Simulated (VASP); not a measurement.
# GdPd3 (Pm-3m) in VASP: single point with LDA

Aim: the single point of GdPd3 with LDA.

All numbers are computed with VASP 6.6.1; they aren't measurements. Logs are shortened: lines on timing, memory, paths and dates and some standing lists are left out, and cuts for length are marked.

### 1 The cell of the first run

It takes space group Pm-3m (No. 221, cubic). The conventional cell has a = 4.080 Å, b = 4.080 Å, c = 4.080 Å, α = 90.00°, β = 90.00°, γ = 90.00°. Within 3.8 Å of Gd (site symmetry m-3m) lie 12 Pd at 2.88 Å. Within 3.8 Å of Pd (site symmetry 4/mmm) lie 4 Gd at 2.88 Å and 8 Pd at 2.88 Å. Pd (site symmetry 4/mmm) has 4 Gd at 2.88 Å and 8 Pd at 2.88 Å within 3.8 Å.

### 2 Single point, LDA, collinear spin, ferromagnetic start

Contents of INCAR:

```
ALGO = Normal
EDIFF = 1E-6
ENCUT = 520
GGA = CA
ISIF = 2
ISMEAR = -1
ISPIN = 2
KPAR = 4
LASPH = True
LCHARG = True
LMAXMIX = 6
LORBIT = 11
LREAL = False
LVHAR = True
LWAVE = False
MAGMOM = 7 7 0 0 0 0 0 0
NBANDS = 62
NELM = 150
PREC = Accurate
SIGMA = 0.1
```

Contents of KPOINTS:

```
k-points
0
Gamma
  10 7 7
```

Contents of POSCAR:

```
GdPd3
1.0
   -4.0800000000      0.0000000000      0.0000000000
    0.0000000000      4.0800000000      4.0800000000
    0.0000000000      4.0800000000     -4.0800000000
Gd Pd
2 6
Direct
    0.0000000000      0.0000000000      0.0000000000
    0.0000000000      0.5000000000      0.5000000000
    0.0000000000      0.5000000000      0.0000000000
    0.0000000000      0.0000000000      0.5000000000
    0.5000000000      0.2500000000      0.7500000000
    0.5000000000      0.7500000000      0.2500000000
    0.5000000000      0.2500000000      0.2500000000
    0.5000000000      0.7500000000      0.7500000000
```

Potentials or basis: VASP PAW PBE potentials, release 64 (Gd, Pd).

The run is started by

```console
$ cat potpaw_PBE.64/Gd/POTCAR potpaw_PBE.64/Pd/POTCAR > POTCAR
$ mpirun -np 4 vasp_std > vasp.out
```

OUTCAR:

```text
EDIFF = 1E-6
   ENCUT = 520
   GGA = CA
   ISIF = 2
   ISMEAR = -1
   ISPIN = 2
   LASPH = True
   LORBIT = 11
   LREAL = False
   NELM = 150
   PREC = Accurate

 ion  position               nearest neighbor table
   1  0.000  0.000  0.000-   3 2.88   4 2.88   5 2.88   6 2.88   7 2.88   8 2.88   4 2.88   3 2.88
                             5 2.88   6 2.88   7 2.88   8 2.88
   2  0.000  0.500  0.500-   3 2.88   4 2.88   5 2.88   6 2.88   7 2.88   8 2.88   3 2.88   4 2.88
                             5 2.88   6 2.88   7 2.88   8 2.88
   3  0.000  0.500  0.000-   1 2.88   2 2.88   5 2.88   6 2.88   7 2.88   8 2.88   2 2.88   1 2.88
                             5 2.88   6 2.88   7 2.88   8 2.88
   4  0.000  0.000  0.500-   1 2.88   2 2.88   5 2.88   6 2.88   7 2.88   8 2.88   1 2.88   2 2.88
                             5 2.88   6 2.88   7 2.88   8 2.88
   5  0.500  0.250  0.750-   1 2.88   2 2.88   3 2.88   4 2.88   7 2.88   8 2.88   7 2.88   8 2.88
                             1 2.88   2 2.88   3 2.88   4 2.88
   6  0.500  0.750  0.250-   1 2.88   2 2.88   3 2.88   4 2.88   7 2.88   8 2.88   8 2.88   7 2.88
                             1 2.88   2 2.88   3 2.88   4 2.88
   7  0.500  0.250  0.250-   1 2.88   2 2.88   3 2.88   4 2.88   5 2.88   6 2.88   5 2.88   6 2.88
                             1 2.88   2 2.88   3 2.88   4 2.88
   8  0.500  0.750  0.750-   1 2.88   2 2.88   3 2.88   4 2.88   5 2.88   6 2.88   6 2.88   5 2.88
                             1 2.88   2 2.88   3 2.88   4 2.88

  LATTYP: Found a simple tetragonal cell.
 ALAT       =     5.7699913345
 C/A-ratio  =     0.7071067812

  Lattice vectors:

 A1 = (   0.0000000000,   4.0800000000,   4.0800000000)
 A2 = (   0.0000000000,   4.0800000000,  -4.0800000000)
 A3 = (  -4.0800000000,   0.0000000000,   0.0000000000)

Analysis of symmetry for initial positions (statically):
=====================================================================
 Subroutine PRICEL returns following result:

  LATTYP: Found a simple cubic cell.
 ALAT       =     4.0800000000
[... 12 lines left out ...]
 Subroutine GETGRP returns: Found 16 space group operations
 (whereof 16 operations were pure point group operations)
 out of a pool of 16 trial point group operations.

The static configuration has the point symmetry D_4h.

Analysis of symmetry for dynamics (positions and initial velocities):
=====================================================================
 Subroutine PRICEL returns following result:

  LATTYP: Found a simple cubic cell.
 ALAT       =     4.0800000000
[... 12 lines left out ...]
 Subroutine GETGRP returns: Found 16 space group operations
 (whereof 16 operations were pure point group operations)
 out of a pool of 16 trial point group operations.

The dynamic configuration has the point symmetry D_4h.

Analysis of structural, dynamic, and magnetic symmetry:
=====================================================================
 Subroutine PRICEL returns following result:

  LATTYP: Found a simple cubic cell.
 ALAT       =     4.0800000000
[... 12 lines left out ...]
 Subroutine GETGRP returns: Found 16 space group operations
 (whereof 16 operations were pure point group operations)
 out of a pool of 16 trial point group operations.

The overall configuration has the point symmetry D_4h.

 Subroutine INISYM returns: Found 16 space group operations
 (whereof 16 operations are pure point group operations),
 and found     2 'primitive' translations

----------------------------------------------------------------------------------------

                                     Primitive cell

  volume of cell :      67.9173

  direct lattice vectors                    reciprocal lattice vectors
    -4.080000000  0.000000000  0.000000000    -0.245098039  0.000000000  0.000000000
     0.000000000  0.000000000  4.080000000     0.000000000  0.000000000  0.245098039
     0.000000000  4.080000000  0.000000000     0.000000000  0.245098039  0.000000000

  length of vectors
     4.080000000  4.080000000  4.080000000     0.245098039  0.245098039  0.245098039

  position of ions in fractional coordinates (direct lattice)
[... 70 lines left out ...]
   ions per type =               2   6
   NGX,Y,Z   is equivalent  to a cutoff of  12.22, 13.83, 13.83 a.u.
   NGXF,Y,Z  is equivalent  to a cutoff of  24.45, 27.66, 27.66 a.u.
 SYSTEM =  unknown system
   PREC   = accura    normal or accurate (medium, high low for compatibility)
   ISTART =      0    job   : 0-new  1-cont  2-samecut
   ICHARG =      2    charge: 1-file 2-atom 10-const
   ISPIN  =      2    spin polarized calculation?
   LNONCOLLINEAR =      F non collinear calculations
   LSORBIT =      F    spin-orbit coupling
   LASPH  =      T    aspherical Exc in radial PAW
   ENCUT  =  520.0 eV  38.22 Ry    6.18 a.u.   7.59 10.73 10.73*2*pi/ulx,y,z
   NELM   =    150;   NELMIN=  2; NELMDL= -5     # of ELM steps
   EDIFF  = 0.1E-05   stopping-criterion for ELM
   LREAL  =      F    real-space projection
   EDIFFG = 0.1E-04   stopping-criterion for IOM
   NSW    =      0    number of steps for IOM
   IBRION =     -1    ionic relax: 0-MD 1-quasi-New 2-CG
   NFREE  =      0    steps in history (QN), initial steepest desc. (CG)
   ISIF   =      2    stress and relaxation
   ISYM   =      2    0-nonsym 1-usesym 2-fastsym
   POTIM  = 0.5000    time-step for ionic-motion
   TEBEG  =    0.0;   TEEND  =   0.0 temperature during run
   PSTRESS=    0.0 pullay stress
   NELECT =      96.0000    total number of electrons
   NUPDOWN=      -1.0000    fix difference up-down
   EMIN   =  10.00;   EMAX   =-10.00  energy-range for DOS
   EFERMI =   0.00;   METHOD = LEGACY
   ISMEAR =    -1;   SIGMA  =   0.10  broadening in eV -4-tet -1-fermi 0-gaus
   EFERMI_NEDOS =   21; number of points for ismear=-14 and -15
   IALGO  =     38    algorithm
   IMIX   =      4    mixing-type and parameters
     AMIX     =   0.40;   BMIX     =  1.00
     AMIX_MAG =   1.60;   BMIX_MAG =  1.00
  volume/ion in A,a.u.               =      16.98       114.58
  Fermi-wavevector in a.u.,A,eV,Ry     =   1.458238  2.755670 28.932219  2.126458
  Thomas-Fermi vector in A             =   2.574946
   LORBIT       =     11    0 simple, 1 ext, 2 COOP (PROOUT), +10 PAW based schemes
   GGA     = CA    functional components
   LHFCALC =     F    Hartree Fock is set to
   AEXX    =    0.0000 exact exchange contribution
   IVDW    =     0    specifies the selected vdW correction
   LEPSILON=     F    determine dielectric tensor
   LRPA    =     F    only Hartree local field effects (RPA)
 spin polarized calculation
  energy-cutoff  :      520.00
  volume of cell :      135.83
 maximum number of plane-waves:      3696
   NGX = 15   NGY = 21   NGZ = 21

 number of electron      95.9999992 magnetization      14.1109163

 Free energy of the ion-electron system (eV)
  ---------------------------------------------------
  ext. energy  EPLUGINS =         0.00000000
  ---------------------------------------------------
  free energy    TOTEN  =       -69.43765818 eV

  energy without entropy =      -69.32882024  energy(sigma->0) =      -69.38323921

 E-fermi :   7.4824     XC(G=0): -12.9361

 val. band max:        7.4778636471   @ k =   0.3000   0.2857   0.2857
 cond. band min:       7.5052012065   @ k =   0.2000   0.4286   0.1429
 fundamental gap:      0.0273375593
 Fermi energy:         7.4824068572

 spin component 1

 k-point     1 :       0.0000    0.0000    0.0000
  band No.  band energies     occupation
      1     -36.2087      1.00000
      2     -36.1970      1.00000
      3     -13.9816      1.00000
      4     -13.9816      1.00000
      5     -13.8691      1.00000
      6     -13.8331      1.00000
[... 1501 lines left out ...]
     59       9.8987      0.00000
     60       9.9899      0.00000

 [... further k-points ...]

 spin component 2

 k-point     1 :       0.0000    0.0000    0.0000
  band No.  band energies     occupation
      1     -33.3833      1.00000
      2     -33.3676      1.00000
      3     -11.9971      1.00000
      4     -11.9971      1.00000
      5     -11.8486      1.00000
      6     -11.7979      1.00000
[... 1501 lines left out ...]
     59      10.2710      0.00000
     60      10.2962      0.00000

 [... further k-points ...]

 [bands above 60 left out]

------------------------ aborting loop because EDIFF is reached ----------------------------------------

  FORCE on cell =-STRESS in cart. coord.  units (eV):
  Direction    XX          YY          ZZ          XY          YZ          ZX
  --------------------------------------------------------------------------------------
  -------------------------------------------------------------------------------------
  Total       -4.2986744     -4.1331231     -4.1331231     -0.0000000      0.0000000     -0.0000000
  in kB      -50.7031158    -48.7504283    -48.7504283     -0.0000000      0.0000000     -0.0000000
  external PRESSURE =     -49.4013241 kB  Pullay stress =       0.0000000 kB

 VOLUME and BASIS-vectors are now :
 -----------------------------------------------------------------------------
  energy-cutoff  :      520.00
  volume of cell :      135.83
      direct lattice vectors                 reciprocal lattice vectors
    -4.080000000  0.000000000  0.000000000    -0.245098039  0.000000000  0.000000000
     0.000000000  4.080000000  4.080000000     0.000000000  0.122549020  0.122549020
     0.000000000  4.080000000 -4.080000000     0.000000000  0.122549020 -0.122549020

 POSITION                                       TOTAL-FORCE (eV/Angst)
 -----------------------------------------------------------------------------------
      0.00000      0.00000      0.00000         0.000000     -0.000000      0.000000
      0.00000      4.08000      0.00000         0.000000     -0.000000     -0.000000
      0.00000      2.04000      2.04000         0.000000     -0.000000     -0.000000
      0.00000      2.04000     -2.04000         0.000000      0.000000     -0.000000
     -2.04000      4.08000     -2.04000        -0.000000     -0.000000     -0.000000
     -2.04000      4.08000      2.04000        -0.000000      0.000000      0.000000
     -2.04000      2.04000      0.00000        -0.000000     -0.000000     -0.000000
     -2.04000      6.12000      0.00000        -0.000000      0.000000      0.000000
 -----------------------------------------------------------------------------------
    total drift:                               -0.000000      0.000000     -0.000000

  FREE ENERGIE OF THE ION-ELECTRON SYSTEM (eV)
  ---------------------------------------------------
  free  energy   TOTEN  =       -69.4376581758 eV

  energy  without entropy=      -69.3288202356  energy(sigma->0) =      -69.38323921

 total charge

# of ion       s       p       d       f       tot
--------------------------------------------------
    1        2.065   5.578   0.600   7.039  15.283
    2        2.065   5.578   0.600   7.039  15.283
    3        0.492   0.392   8.589   0.000   9.473
    4        0.492   0.392   8.589   0.000   9.473
    5        0.492   0.392   8.589   0.000   9.473
    6        0.492   0.392   8.589   0.000   9.473
    7        0.492   0.392   8.589   0.000   9.473
    8        0.492   0.392   8.589   0.000   9.473
--------------------------------------------------
tot          7.085  13.509  52.732  14.079  87.404

 magnetization (x)

# of ion       s       p       d       f       tot
--------------------------------------------------
    1        0.005  -0.052   0.062   6.773   6.788
    2        0.005  -0.052   0.062   6.773   6.788
    3        0.001   0.008   0.010   0.000   0.019
    4        0.001   0.008   0.010   0.000   0.019
    5        0.000   0.009   0.010   0.000   0.019
    6        0.000   0.009   0.010   0.000   0.019
    7        0.000   0.009   0.010   0.000   0.019
    8        0.000   0.009   0.010   0.000   0.019
--------------------------------------------------
tot          0.012  -0.052   0.186  13.545  13.691
```

It took 17 min on 4 MPI ranks of Intel Xeon Platinum 8375C at 2.90GHz (Ice Lake), shared host; peak memory 0.75 GiB.

Results:

```yaml
Free_energy: -69.4377 eV
Pressure: -4.9 GPa
Net_moment: 14.11 μB per cell
Site_moments: Gd +6.79; Pd +0.02 μB
Valence_electrons_inside_the_program's_atomic_spheres: Gd 15.28; Pd 9.47
```

Caveat: the PAW data sets were made with another functional, which shifts forces and pressure a little; spin-orbit coupling is left out, which moves the levels of the heavy elements; without U or exact exchange the f levels are misplaced, which can shift volumes. The state reached can hang on the start; a lower one may exist.
